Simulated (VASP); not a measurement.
# LiF (R-3m) in VASP: a series of runs

The runs below take LiF through vibrations by perturbation theory, with LDA.

All numbers are computed with VASP 6.6.1; they aren't measurements. Logs are shortened: lines on timing, memory, paths and dates and some standing lists are left out, and cuts for length are marked.

## 1. The cell of the first run

The structure is trigonal, space group R-3m (No. 166). Conventional cell: a = 2.790 Å, b = 2.790 Å, c = 6.736 Å, α = 90.00°, β = 90.00°, γ = 120.00°. Li (site symmetry -3m) has 6 F at 1.96 Å within 2.6 Å. F (site symmetry -3m) has 6 Li at 1.96 Å within 2.6 Å.

## 2. Vibrations by perturbation theory, LDA (zone-centre modes at biaxial strain +1.0 %)

Input file INCAR:

```
SYSTEM = LiF
PREC = Accurate ; ENCUT = 520
EDIFF = 1E-8 ; ISMEAR = 0
SIGMA = 0.01 ; LREAL = .FALSE.
LASPH = .TRUE. ; NELM = 100
ALGO = Normal ; ISIF = 2
LWAVE = .FALSE. ; LCHARG = .FALSE.
GGA = CA ; NBANDS = 12
IBRION = 8 ; NSW = 1
LEPSILON = .TRUE.
```

Input file KPOINTS:

```
Automatic mesh
0
G
  12 12 12
  0 0 0
```

Input file POSCAR:

```
LiF
1.0
   -0.0190157439      1.9541464379      1.9541464379
    1.9541464379     -0.0190157439      1.9541464379
    1.9541464379      1.9541464379     -0.0190157439
Li F
1 1
Direct
    0.0000000000      0.0000000000      0.0000000000
    0.5000000000      0.5000000000      0.5000000000
```

Potentials or basis: VASP PAW LDA potentials, release 64 (Li_sv, F).

On the command line:

```sh
cat potpaw_LDA.64/Li_sv/POTCAR potpaw_LDA.64/F/POTCAR > POTCAR
mpirun -np 1 vasp_std > vasp.out
```

OUTCAR:

```text
SYSTEM = LiF
   PREC = Accurate
   ENCUT = 520
   EDIFF = 1E-8
   ISMEAR = 0
   LREAL = .FALSE.
   LASPH = .TRUE.
   NELM = 100
   ISIF = 2
   GGA = CA
   IBRION = 8
   NSW = 1
   LEPSILON = .TRUE.

 ion  position               nearest neighbor table
   1  0.000  0.000  0.000-   2 1.96   2 1.96   2 1.96   2 1.96   2 1.96   2 1.96
   2  0.500  0.500  0.500-   1 1.96   1 1.96   1 1.96   1 1.96   1 1.96   1 1.96

  LATTYP: Found a trigonal (rhomboedric) cell.
 ALAT       =     2.7636458167
 COS(alpha) =     0.4902458171

  Lattice vectors:

 A1 = (  -0.0190157439,   1.9541464379,   1.9541464379)
 A2 = (   1.9541464379,  -0.0190157439,   1.9541464379)
 A3 = (   1.9541464379,   1.9541464379,  -0.0190157439)

Analysis of symmetry for initial positions (statically):
=====================================================================
 Subroutine PRICEL returns:
 Original cell was already a primitive cell.

 Routine SETGRP: Setting up the symmetry group for a
 trigonal (rhombohedral) supercell.

 Subroutine GETGRP returns: Found 12 space group operations
 (whereof 12 operations were pure point group operations)
 out of a pool of 12 trial point group operations.

The static configuration has the point symmetry D_3d.

Analysis of symmetry for dynamics (positions and initial velocities):
=====================================================================
 Subroutine PRICEL returns:
 Original cell was already a primitive cell.

 Routine SETGRP: Setting up the symmetry group for a
 trigonal (rhombohedral) supercell.

 Subroutine GETGRP returns: Found 12 space group operations
 (whereof 12 operations were pure point group operations)
 out of a pool of 12 trial point group operations.

The dynamic configuration has the point symmetry D_3d.

 Subroutine INISYM returns: Found 12 space group operations
 (whereof 12 operations are pure point group operations),
 and found     1 'primitive' translations

----------------------------------------------------------------------------------------

                                     Primitive cell

  volume of cell :      15.1424

  direct lattice vectors                    reciprocal lattice vectors
    -0.019015744  1.954146438  1.954146438    -0.252161412  0.254639300  0.254639300
     1.954146438 -0.019015744  1.954146438     0.254639300 -0.252161412  0.254639300
     1.954146438  1.954146438 -0.019015744     0.254639300  0.254639300 -0.252161412

  length of vectors
     2.763645817  2.763645817  2.763645817     0.439622252  0.439622252  0.439622252

  position of ions in fractional coordinates (direct lattice)
     0.000000000  0.000000000  0.000000000
     0.500000000  0.500000000  0.500000000

  ion indices of the primitive-cell ions
   primitive index   ion index
                 1           1
                 2           2

----------------------------------------------------------------------------------------

 KPOINTS: Automatic mesh

Automatic generation of k-mesh.
 Grid dimensions read from file:
 generate k-points for:   12   12   12

 Generating k-lattice:

  Cartesian coordinates                     Fractional coordinates (reciprocal lattice)
    -0.021013451  0.021219942  0.021219942     0.083333333  0.000000000  0.000000000
     0.021219942 -0.021013451  0.021219942     0.000000000  0.083333333  0.000000000
     0.021219942  0.021219942 -0.021013451     0.000000000  0.000000000  0.083333333

  Length of vectors
     0.036635188  0.036635188  0.036635188

  Shift w.r.t. Gamma in fractional coordinates (k-lattice)
     0.000000000  0.000000000  0.000000000

 Subroutine IBZKPT returns following result:
 ===========================================

 Found    189 irreducible k-points:

 Following reciprocal coordinates:
            Coordinates               Weight
[... 467 lines left out ...]
      direct lattice vectors                 reciprocal lattice vectors
    -0.019015744  1.954146438  1.954146438    -0.252161412  0.254639300  0.254639300
     1.954146438 -0.019015744  1.954146438     0.254639300 -0.252161412  0.254639300
     1.954146438  1.954146438 -0.019015744     0.254639300  0.254639300 -0.252161412

 POSITION                                       TOTAL-FORCE (eV/Angst)
 -----------------------------------------------------------------------------------
      0.00000      0.00000      0.00000        -0.000000     -0.000000      0.000000
      1.94464      1.94464      1.94464         0.000000      0.000000     -0.000000
 -----------------------------------------------------------------------------------
    total drift:                               -0.000000     -0.000000      0.000000

  FREE ENERGIE OF THE ION-ELECTRON SYSTEM (eV)
  ---------------------------------------------------
  free  energy   TOTEN  =       -10.4990428977 eV

  energy  without entropy=      -10.4990428977  energy(sigma->0) =      -10.49904290

 HEAD OF MICROSCOPIC STATIC DIELECTRIC TENSOR (INDEPENDENT PARTICLE, excluding Hartree and local field effects)
 ------------------------------------------------------
           2.155028    -0.002921    -0.002921
          -0.002921     2.155028    -0.002921
          -0.002921    -0.002921     2.155028
 ------------------------------------------------------

 Free energy of the ion-electron system (eV)
  ---------------------------------------------------
  ---------------------------------------------------
  free energy    TOTEN  =        -0.04955196 eV

  energy without entropy =       -0.04955196

------------------------ aborting loop because EDIFF is reached ----------------------------------------

--------------------------------------- Ionic step        2  -------------------------------------------

------------------------ aborting loop because EDIFF is reached ----------------------------------------

--------------------------------------- Ionic step        3  -------------------------------------------

------------------------ aborting loop because EDIFF is reached ----------------------------------------

 PIEZOELECTRIC TENSOR FIELD DIRECTION 3  (e Angst)
 -----------------------------------------------------------------------------
    -0.00016 -0.00000  0.00000           ( -0.00001  0.00000 -0.00000)
    -0.00000 -0.00016  0.00000           (  0.00000 -0.00001 -0.00000)
     0.00000  0.00000 -0.00017           ( -0.00000 -0.00000 -0.00001)

 PIEZOELECTRIC TENSOR FIELD DIRECTION 3  (C/m^2)
 -----------------------------------------------------------------------------
    -0.00017 -0.00000  0.00000
    -0.00000 -0.00017  0.00000
     0.00000  0.00000 -0.00018

--------------------------------------- Ionic step        4  -------------------------------------------

------------------------ aborting loop because EDIFF is reached ----------------------------------------

[... ionic steps 5 to 6 ...]

--------------------------------------- Ionic step        7  -------------------------------------------

 Free energy of the ion-electron system (eV)
  ---------------------------------------------------
  ---------------------------------------------------
  free energy    TOTEN  =        -0.50984442 eV

  energy without entropy =       -0.50984442

------------------------ aborting loop because EDIFF is reached ----------------------------------------

 INTERNAL STRAIN TENSOR  FOR ION    2  DIRECTION 1   (eV/Angst):
 -----------------------------------------------------------------------------
     0.00177  0.00038  0.00038
     0.00038  0.00513  0.00029
     0.00038  0.00029  0.00513

 MACROSCOPIC STATIC DIELECTRIC TENSOR (including local field effects in DFT)
 ------------------------------------------------------
           2.107866    -0.002314    -0.002314
          -0.002314     2.107866    -0.002314
          -0.002314    -0.002314     2.107866
 ------------------------------------------------------

 PIEZOELECTRIC TENSOR (including local field effects)  for field in x, y, z        (e  Angst)
          XX          YY          ZZ          XY          YZ          ZX
  --------------------------------------------------------------------------------
  x     0.00000     0.00000     0.00000     0.00000     0.00000     0.00000
  y     0.00000     0.00000     0.00000     0.00000     0.00000     0.00000
  z     0.00000     0.00000     0.00000     0.00000     0.00000     0.00000

 PIEZOELECTRIC TENSOR (including local field effects)  for field in x, y, z        (C/m^2)
          XX          YY          ZZ          XY          YZ          ZX
  --------------------------------------------------------------------------------
  x     0.00000     0.00000     0.00000     0.00000     0.00000     0.00000
  y     0.00000     0.00000     0.00000     0.00000     0.00000     0.00000
  z     0.00000     0.00000     0.00000     0.00000     0.00000     0.00000

 BORN EFFECTIVE CHARGES (including local field effects) (in |e|, cummulative output)
 ---------------------------------------------------------------------------------
 ion    1
    1     1.03979    -0.00196    -0.00196
    2    -0.00196     1.03979    -0.00196
    3    -0.00196    -0.00196     1.03979
 ion    2
    1    -1.03979     0.00196     0.00196
    2     0.00196    -1.03979     0.00196
    3     0.00196     0.00196    -1.03979

 INTERNAL STRAIN TENSOR FOR ION    2 for displacements in x,y,z  (eV/Angst):
          X           Y           Z          XY          YZ          ZX
  --------------------------------------------------------------------------------
  x     0.00000     0.00000     0.00000     0.00000     0.00000     0.00000
  y     0.00000     0.00000     0.00000     0.00000     0.00000     0.00000
  z     0.00000     0.00000     0.00000     0.00000     0.00000     0.00000

 SECOND DERIVATIVES (NOT SYMMETRIZED)
 ------------------------------------
               1X          1Y          1Z          2X          2Y          2Z
  1X    -2.069653    0.002357    0.002357    2.069653   -0.002357   -0.002357
  1Y     0.002357   -2.069653    0.002357   -0.002357    2.069653   -0.002357
  1Z     0.002357    0.002357   -2.069653   -0.002357   -0.002357    2.069653
  2X     2.088032   -0.001321   -0.001321   -2.088032    0.001321    0.001321
  2Y    -0.001321    2.088032   -0.001321    0.001321   -2.088032    0.001321
  2Z    -0.001321   -0.001321    2.088032    0.001321    0.001321   -2.088032

 Eigenvectors and eigenvalues of the dynamical matrix
 ----------------------------------------------------

   1 f  =    9.955825 THz    62.554294 2PiTHz  332.090580 cm-1    41.173966 meV
             X         Y         Z           dx          dy          dz
      0.000000  0.000000  0.000000     0.624630   -0.044380   -0.580250
      1.944639  1.944639  1.944639    -0.381013    0.027071    0.353942
[... 21 lines left out ...]
   6 f/i=    0.021782 THz     0.136862 2PiTHz    0.726579 cm-1     0.090084 meV
             X         Y         Z           dx          dy          dz
      0.000000  0.000000  0.000000    -0.300821   -0.300821   -0.300821
      1.944639  1.944639  1.944639    -0.492788   -0.492788   -0.492788

--------------------------------------------------------------------------------------------------------

 MACROSCOPIC STATIC DIELECTRIC TENSOR IONIC CONTRIBUTION
 ------------------------------------------------------
           6.214932    -0.017949    -0.017949
          -0.017949     6.214932    -0.017949
          -0.017949    -0.017949     6.214932
 ------------------------------------------------------

 ELASTIC MODULI CONTR FROM IONIC RELAXATION (kBar)
 Direction    XX          YY          ZZ          XY          YZ          ZX
 --------------------------------------------------------------------------------
 XX           0.0000      0.0000      0.0000      0.0000      0.0000      0.0000
 YY           0.0000      0.0000      0.0000      0.0000      0.0000      0.0000
 ZZ           0.0000      0.0000      0.0000      0.0000      0.0000      0.0000
 XY           0.0000      0.0000      0.0000      0.0000      0.0000      0.0000
 YZ           0.0000      0.0000      0.0000      0.0000      0.0000      0.0000
 ZX           0.0000      0.0000      0.0000      0.0000      0.0000      0.0000
 --------------------------------------------------------------------------------

 PIEZOELECTRIC TENSOR IONIC CONTR  for field in x, y, z        (C/m^2)
          XX          YY          ZZ          XY          YZ          ZX
  --------------------------------------------------------------------------------
  x     0.00000     0.00000     0.00000     0.00000     0.00000     0.00000
  y     0.00000     0.00000     0.00000     0.00000     0.00000     0.00000
  z     0.00000     0.00000     0.00000     0.00000     0.00000     0.00000
```

Run time: 5.8 min. Hardware: 1 thread of Intel Xeon 6975P-C (Granite Rapids), shared host; peak memory 0.32 GiB.

What came out:

| Item | Value |
| --- | --- |
| Electronic dielectric tensor (diagonal) | 2.11 |
| Born charges (mean of the diagonal) | Li +1.04; F -1.04 e |
| Highest phonon frequency at Γ, LO-TO splitting left out | 332 cm⁻¹ |

Phonon frequencies in cm⁻¹ (negative: imaginary):
| q point | frequencies |
| --- | --- |
| (0.000, 0.000, 0.000) | -1 -1 -1 332 332 332 |

Electronic dielectric tensor:
```
2.11 0.00 0.00
0.00 2.11 0.00
0.00 0.00 2.11
```

Born effective charge tensors (e):
atom 1, Li
```
1.04 0.00 0.00
0.00 1.04 0.00
0.00 0.00 1.04
```
atom 2, F
```
-1.04  0.00  0.00
 0.00 -1.04  0.00
 0.00  0.00 -1.04
```

Caveat: the cell differs from its parent crystal (zone-centre modes at biaxial strain +1.0 %); the cell stands under pressure or tension, which shifts response properties.

## 3. Vibrations by perturbation theory, LDA (zone-centre modes at biaxial strain +2.0 %)

Input file INCAR:

```
  PREC = Accurate
  ENCUT = 520
  EDIFF = 1E-8
  ISMEAR = 0
  SIGMA = 0.01
  LREAL = F
  LASPH = T
  NELM = 100
  ALGO = Normal
  ISIF = 2
  LWAVE = F
  LCHARG = F
  IBRION = 8
  NSW = 1
  LEPSILON = T
```

Input file KPOINTS:

```
regular mesh
0
Gamma
  12 12 12
```

Input file POSCAR:

```
LiF
1.0
   -0.0381033309      1.9545951102      1.9545951102
    1.9545951102     -0.0381033309      1.9545951102
    1.9545951102      1.9545951102     -0.0381033309
Li F
1 1
Direct
    0.0000000000      0.0000000000      0.0000000000
    0.5000000000      0.5000000000      0.5000000000
```

Potentials or basis: VASP PAW LDA potentials, release 64 (Li_sv, F).

On the command line:

```sh
cat potpaw_LDA.64/Li_sv/POTCAR potpaw_LDA.64/F/POTCAR > POTCAR
mpirun -np 1 vasp_std > vasp.out
```

OUTCAR:

```text
PREC = Accurate
   ENCUT = 520
   EDIFF = 1E-8
   ISMEAR = 0
   LREAL = F
   LASPH = T
   NELM = 100
   ISIF = 2
   IBRION = 8
   NSW = 1
   LEPSILON = T

 ion  position               nearest neighbor table
   1  0.000  0.000  0.000-   2 1.97   2 1.97   2 1.97   2 1.97   2 1.97   2 1.97
   2  0.500  0.500  0.500-   1 1.97   1 1.97   1 1.97   1 1.97   1 1.97   1 1.97

  LATTYP: Found a trigonal (rhomboedric) cell.
 ALAT       =     2.7644775191
 COS(alpha) =     0.4804144830

  Lattice vectors:

 A1 = (  -0.0381033309,   1.9545951102,   1.9545951102)
 A2 = (   1.9545951102,  -0.0381033309,   1.9545951102)
 A3 = (   1.9545951102,   1.9545951102,  -0.0381033309)

Analysis of symmetry for initial positions (statically):
=====================================================================
 Subroutine PRICEL returns:
 Original cell was already a primitive cell.
[... 589 lines left out ...]

 SECOND DERIVATIVES (NOT SYMMETRIZED)
 ------------------------------------
               1X          1Y          1Z          2X          2Y          2Z
  1X    -1.909089    0.001614    0.001614    1.909089   -0.001614   -0.001614
  1Y     0.001614   -1.909089    0.001614   -0.001614    1.909089   -0.001614
  1Z     0.001614    0.001614   -1.909089   -0.001614   -0.001614    1.909089
  2X     1.905894    0.004369    0.004369   -1.905894   -0.004369   -0.004369
  2Y     0.004369    1.905894    0.004369   -0.004369   -1.905894   -0.004369
  2Z     0.004369    0.004369    1.905894   -0.004369   -0.004369   -1.905894

 Eigenvectors and eigenvalues of the dynamical matrix
 ----------------------------------------------------

   1 f  =    9.543480 THz    59.963452 2PiTHz  318.336222 cm-1    39.468644 meV
             X         Y         Z           dx          dy          dz
      0.000000  0.000000  0.000000    -0.444680   -0.243923    0.688604
      1.935543  1.935543  1.935543     0.269469    0.147813   -0.417282
[... 21 lines left out ...]
   6 f/i=    0.010183 THz     0.063984 2PiTHz    0.339682 cm-1     0.042115 meV
             X         Y         Z           dx          dy          dz
      0.000000  0.000000  0.000000    -0.422984    0.201162    0.221821
      1.935543  1.935543  1.935543    -0.698013    0.331960    0.366053

--------------------------------------------------------------------------------------------------------

 MACROSCOPIC STATIC DIELECTRIC TENSOR IONIC CONTRIBUTION
 ------------------------------------------------------
           6.696651    -0.054169    -0.054169
          -0.054169     6.696651    -0.054169
          -0.054169    -0.054169     6.696651
 ------------------------------------------------------

 ELASTIC MODULI CONTR FROM IONIC RELAXATION (kBar)
 Direction    XX          YY          ZZ          XY          YZ          ZX
 --------------------------------------------------------------------------------
 XX           0.0000      0.0000      0.0000      0.0000      0.0000      0.0000
 YY           0.0000      0.0000      0.0000      0.0000      0.0000      0.0000
 ZZ           0.0000      0.0000      0.0000      0.0000      0.0000      0.0000
 XY           0.0000      0.0000      0.0000      0.0000      0.0000      0.0000
 YZ           0.0000      0.0000      0.0000      0.0000      0.0000      0.0000
 ZX           0.0000      0.0000      0.0000      0.0000      0.0000      0.0000
 --------------------------------------------------------------------------------

 PIEZOELECTRIC TENSOR IONIC CONTR  for field in x, y, z        (C/m^2)
          XX          YY          ZZ          XY          YZ          ZX
  --------------------------------------------------------------------------------
  x     0.00000     0.00000     0.00000     0.00000     0.00000     0.00000
  y     0.00000     0.00000     0.00000     0.00000     0.00000     0.00000
  z     0.00000     0.00000     0.00000     0.00000     0.00000     0.00000
```

stdout:

```text
POSCAR found type information on POSCAR LiF
 POSCAR found :  2 types and       2 ions
 scaLAPACK will be used
 LDA part: xc-table for (Slater(with rela. corr.)+CA(PZ))
 , standard interpolation
 POSCAR, INCAR and KPOINTS ok, starting setup
 FFT: planning ... GRIDC
 FFT: planning ... GRID_SOFT
 FFT: planning ... GRID
[... 24 lines left out ...]
 Linear response to external field, progress :
  Direction:   3
 dielectric tensor                  component  3 :     0.129    -0.138     2.104
 Linear response DOF=           2
 Linear response progress:
 first order change of Fermi-energy  -0.28196E-04
 force on displaced ion       1 direction 1 :  -1.909   0.002   0.002
 Born effective charge ion    1 direction 1 :   1.041  -0.004  -0.004
 Linear response progress:
 first order change of Fermi-energy  -0.68170E-04
 force on displaced ion       2 direction 1 :  -1.906  -0.004  -0.004
 Born effective charge ion    2 direction 1 :  -1.042   0.004   0.004
 Born effective charges drift removed
 Linear response finished
```

Wall time 4.4 min (1 thread of Intel Xeon 6975P-C (Granite Rapids), shared host); peak memory 0.28 GiB.

Results:

```yaml
Electronic_dielectric_tensor_diagonal: 2.10
Born_charges_mean_of_the_diagonal: Li +1.04; F -1.04 e
Highest_phonon_frequency_at_Γ_LO-TO_splitting_left_out: 318 cm⁻¹
```

Phonon frequencies in cm⁻¹ (negative: imaginary):
| q point | frequencies |
| --- | --- |
| (0.000, 0.000, 0.000) | 0 0 0 318 318 318 |

Electronic dielectric tensor:
```
2.10 0.00 0.00
0.00 2.10 0.00
0.00 0.00 2.10
```

Born effective charge tensors (e):
atom 1, Li
```
1.04 0.00 0.00
0.00 1.04 0.00
0.00 0.00 1.04
```
atom 2, F
```
-1.04  0.00  0.00
 0.00 -1.04  0.00
 0.00  0.00 -1.04
```

Caveat: the cell differs from its parent crystal (zone-centre modes at biaxial strain +2.0 %); the cell stands under pressure or tension, which shifts response properties.

[end of part 1 of 2]
